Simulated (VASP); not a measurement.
# SnPt: cell size against the level of theory, part 3 of 3

Which functional gives the lattice of SnPt as experiment finds it, and is a dearer one worth its cost? LASPH is on for some levels and off for others; the table marks which. The start is a cell from a database of measured crystal structures.

VASP 6.6.1, plane waves and PAW; the level of theory is named at each step.

Still holding for the runs below: The k-mesh is coarse for a metal.

So far. Step 3 (Relaxation with LDA): It ends at 19.69 Å³/atom, -1.1 % from the start, with 0.04 GPa left. The conventional cell has a = 4.099 and c = 5.414 Å. Step 4 (Relaxation with PBE): It ends at 20.88 Å³/atom, +4.9 % from the start, with 0.03 GPa left. The conventional cell has a = 4.186 and c = 5.504 Å.

### Step 5. Relaxation with r2SCAN (continued)

Level of this step: r2SCAN; plane waves and PAW (Sn_d, Pt) (VASP).

Step by step:

```csv
step,energy less that of the first step (eV),largest force (eV/Å),pressure (GPa),volume (Å³)
1,0.0000,0.0000,3.19,79.65
2,0.0304,0.0000,-4.77,84.30
3,-0.0161,0.0000,-0.01,81.32
4,-0.0161,0.0000,0.04,81.29
5,-0.0164,0.0000,0.05,81.32
```

```csv
"conventional cell, symmetrised",before,after,change
a (Å),4.108,4.141,+0.8 %
b (Å),4.108,4.141,+0.8 %
c (Å),5.450,5.477,+0.5 %
volume (Å³/atom),19.91,20.33,+2.1 %
```

Final coordinates:

```xyz
4
Lattice="4.1407 0.0000 0.0000 -2.0703 3.5859 0.0000 0.0000 0.0000 5.4769" Properties=species:S:1:pos:R:3 pbc="T T T"
Sn    0.0000    2.3906    1.3692
Sn    2.0703    1.1953    4.1077
Pt    0.0000    0.0000    0.0000
Pt    0.0000    0.0000    2.7384
```

It ends at 20.33 Å³/atom, +2.1 % from the start, with 0.05 GPa left. The conventional cell has a = 4.141 and c = 5.477 Å.

### Step 6. Relaxation with PBEsol + D3(BJ)

This step: PBEsol with D3(BJ); plane waves and PAW (Sn_d, Pt) (VASP 6.6.1).

A dispersion term adds the long-range attraction that semilocal functionals lack. D3 with Becke-Johnson damping keeps a finite attraction at short range.

Input file INCAR:

```
SYSTEM = SnPt
PREC = Accurate
ENCUT = 520
EDIFF = 1E-06
NELM = 100
ISMEAR = -1
SIGMA = 0.05
LREAL = .FALSE.
ALGO = Normal
GGA = PS
IVDW = 12
NBANDS = 30
LORBIT = 11
LWAVE = .FALSE.
LCHARG = .FALSE.
KPAR = 2
IBRION = 2
NSW = 60
ISIF = 3
EDIFFG = -0.01
```

Input file POSCAR:

```
SnPt
1.0
    4.1080000000      0.0000000000      0.0000000000
   -2.0540000000      3.5576323587      0.0000000000
    0.0000000000      0.0000000000      5.4500000000
Sn Pt
2 2
Direct
    0.3333333333      0.6666666667      0.2500000000
    0.6666666667      0.3333333333      0.7500000000
    0.0000000000      0.0000000000      0.0000000000
    0.0000000000      0.0000000000      0.5000000000
```

Input file KPOINTS:

```
Automatic mesh
0
Gamma
6 6 4
0 0 0
```

PAW data sets: Sn_d and Pt (PBE family, release 64).

On the command line:

```
$ mpirun -np 2 vasp_std
```

The log of the run:

```text
[banner, memory and clock lines left out]
running    2 mpi-ranks, on    1 nodes
[...]
[... a notice as in an earlier step ...]

 LDA part: xc-table for (Slater+PW92), standard interpolation
 POSCAR, INCAR and KPOINTS ok, starting setup
[...]
entering main loop
       N       E                     dE             d eps       ncg     rms          rms(c)
[... 12 cycles as in an earlier step ...]
   1 F= -.26966422E+02 E0= -.26957839E+02  d E =-.269664E+02
[... from here on, the cycles between the ionic steps are left out ...]
   2 F= -.26903733E+02 E0= -.26895871E+02  d E =0.626887E-01
   3 F= -.26989773E+02 E0= -.26981532E+02  d E =-.233508E-01
   4 F= -.26989775E+02 E0= -.26981539E+02  d E =-.233525E-01
   5 F= -.26989778E+02 E0= -.26981520E+02  d E =-.340169E-05
 trial-energy change:   -0.000003  1 .order   -0.000004   -0.000028    0.000020
 step:   0.5096(harm=  0.5096)  dis= 0.00000  next Energy=   -26.989783 (dE=-0.831E-05)
 reached required accuracy - stopping structural energy minimisation
```

Elapsed: 54 s, on 2 MPI ranks of AMD EPYC 9R45, shared host; peak memory 0.45 GiB.

From OUTCAR (step 6):

```text
 Edisp (eV)   -2.25406

 Edisp (eV)   -2.25291

  Total      -0.03180    -0.03180    -0.03930     0.00000     0.00000     0.00000
  in kB      -0.65512    -0.65512    -0.80962     0.00000     0.00000     0.00000
  external pressure =       -0.71 kB  Pullay stress =        0.00 kB

 POSITION                                       TOTAL-FORCE (eV/Angst)
 -----------------------------------------------------------------------------------
     -0.00000      2.35443      1.35009         0.000000      0.000000      0.000000
      2.03900      1.17722      4.05026        -0.000000     -0.000000     -0.000000
      0.00000      0.00000      0.00000         0.000000      0.000000     -0.000000
      0.00000      0.00000      2.70017         0.000000      0.000000     -0.000000
 -----------------------------------------------------------------------------------
    total drift:                               -0.000000      0.000000      0.000000

  FREE ENERGIE OF THE ION-ELECTRON SYSTEM (eV)
  ---------------------------------------------------
  free  energy   TOTEN  =       -26.9897781358 eV

  energy  without entropy=      -26.9732627330  energy(sigma->0) =      -26.98152043

[... 2 parts as in an earlier step ...]

[... 2 further parts left out ...]
[key lines of the parts left out:]
E-fermi :  10.0877
```

Dispersion corrections of this kind ignore metallic screening and tend to overbind metals.

It ends at 19.44 Å³/atom, -2.4 % from the start, with -0.07 GPa left. The conventional cell has a = 4.078 and c = 5.400 Å. Against plain PBEsol, the dispersion term moves a by -1.1 % and c by -0.6 %.

### Step 7. The cells as a table

This step: relaxed cells at several levels; plane waves and PAW (VASP 6.6.1).

This step runs nothing: it gathers the runs above.

Lengths are those of the conventional cell; cost is the wall time of each run, as given at its step, times its ranks, without the set-up around it; LASPH differs between rows, which moves results and costs too. Results by level, by row:

```csv
level,volume (Å³/atom),change from the start (%),a (Å),c (Å),cost (core minutes),LASPH
PBEsol,20.03,0.6,4.125,5.435,1.6,off
LDA,19.69,-1.1,4.099,5.414,1.53,off
PBE,20.88,4.9,4.186,5.504,1.97,off
r2SCAN,20.33,2.1,4.141,5.477,7.83,on
PBEsol + D3(BJ),19.44,-2.4,4.078,5.4,1.8,off
```

### Step 8. What came out

| Property | Result |
| --- | --- |
| volume, PBEsol | 20.03 Å³/atom |
| volume, LDA | 19.69 Å³/atom |
| volume, PBE | 20.88 Å³/atom |
| volume, r2SCAN | 20.33 Å³/atom |
| volume, PBEsol + D3(BJ) | 19.44 Å³/atom |

**Reading.** For SnPt the levels give volumes between 19.44 Å³/atom (PBEsol + D3(BJ)) and 20.88 Å³/atom (PBE), a spread of 7.4 %, while the cost of the finished runs spans a factor of 5.1. Against the volume of the start, a cell from experiment, PBEsol comes nearest (+0.6 %) and PBE lies farthest (+4.9 %); thermal expansion is in that cell alone. Within 2 % of it: PBEsol and LDA. The costs hold the number of ionic steps as well as the price of the functional. Against the listed lengths the levels give a from -0.7 % to +1.9 % and c from -0.9 % to +1.0 %. Adding D3(BJ) to PBEsol changes the volume by -2.9 % (a by -1.1 % and c by -0.6 %). Pairwise corrections of the D and TS kind ignore the screening in a metal, so they may overbind here. Within 0.02 Å all end in space group P6_3/mmc; the runs can't lower the symmetry of the start. The k-sampling is coarse for a metal, so the Fermi level, pressures and the shape of the cell carry errors. Spin-orbit coupling is left out. LASPH is on for some levels and off for others, so differences between them are not the functional's alone. Each is a single relaxation on the plane waves of the start cell, so larger changes of volume carry a basis-set error that was not tested here. Zero-point and thermal expansion are not included.

[Lines on the potential files, build, host, timing and source positions are cut from VASP's logs without a mark.]

[Logs are printed without paths, hosts, clocks, repeated set-up lines and the standing remarks that a program may print on its own settings, such as how far it seeks lower states.]

[Hosts, paths, dates, database ids (printed as entryN), source tags and the programs' standing remarks are cut or masked in the printed files.]

[A measured line is paired with the nearest computed mode of its activity, which favours agreement.]

[In band tables of VASP the shares of atoms and orbitals are scaled to a sum of 1 inside the atoms' spheres.]
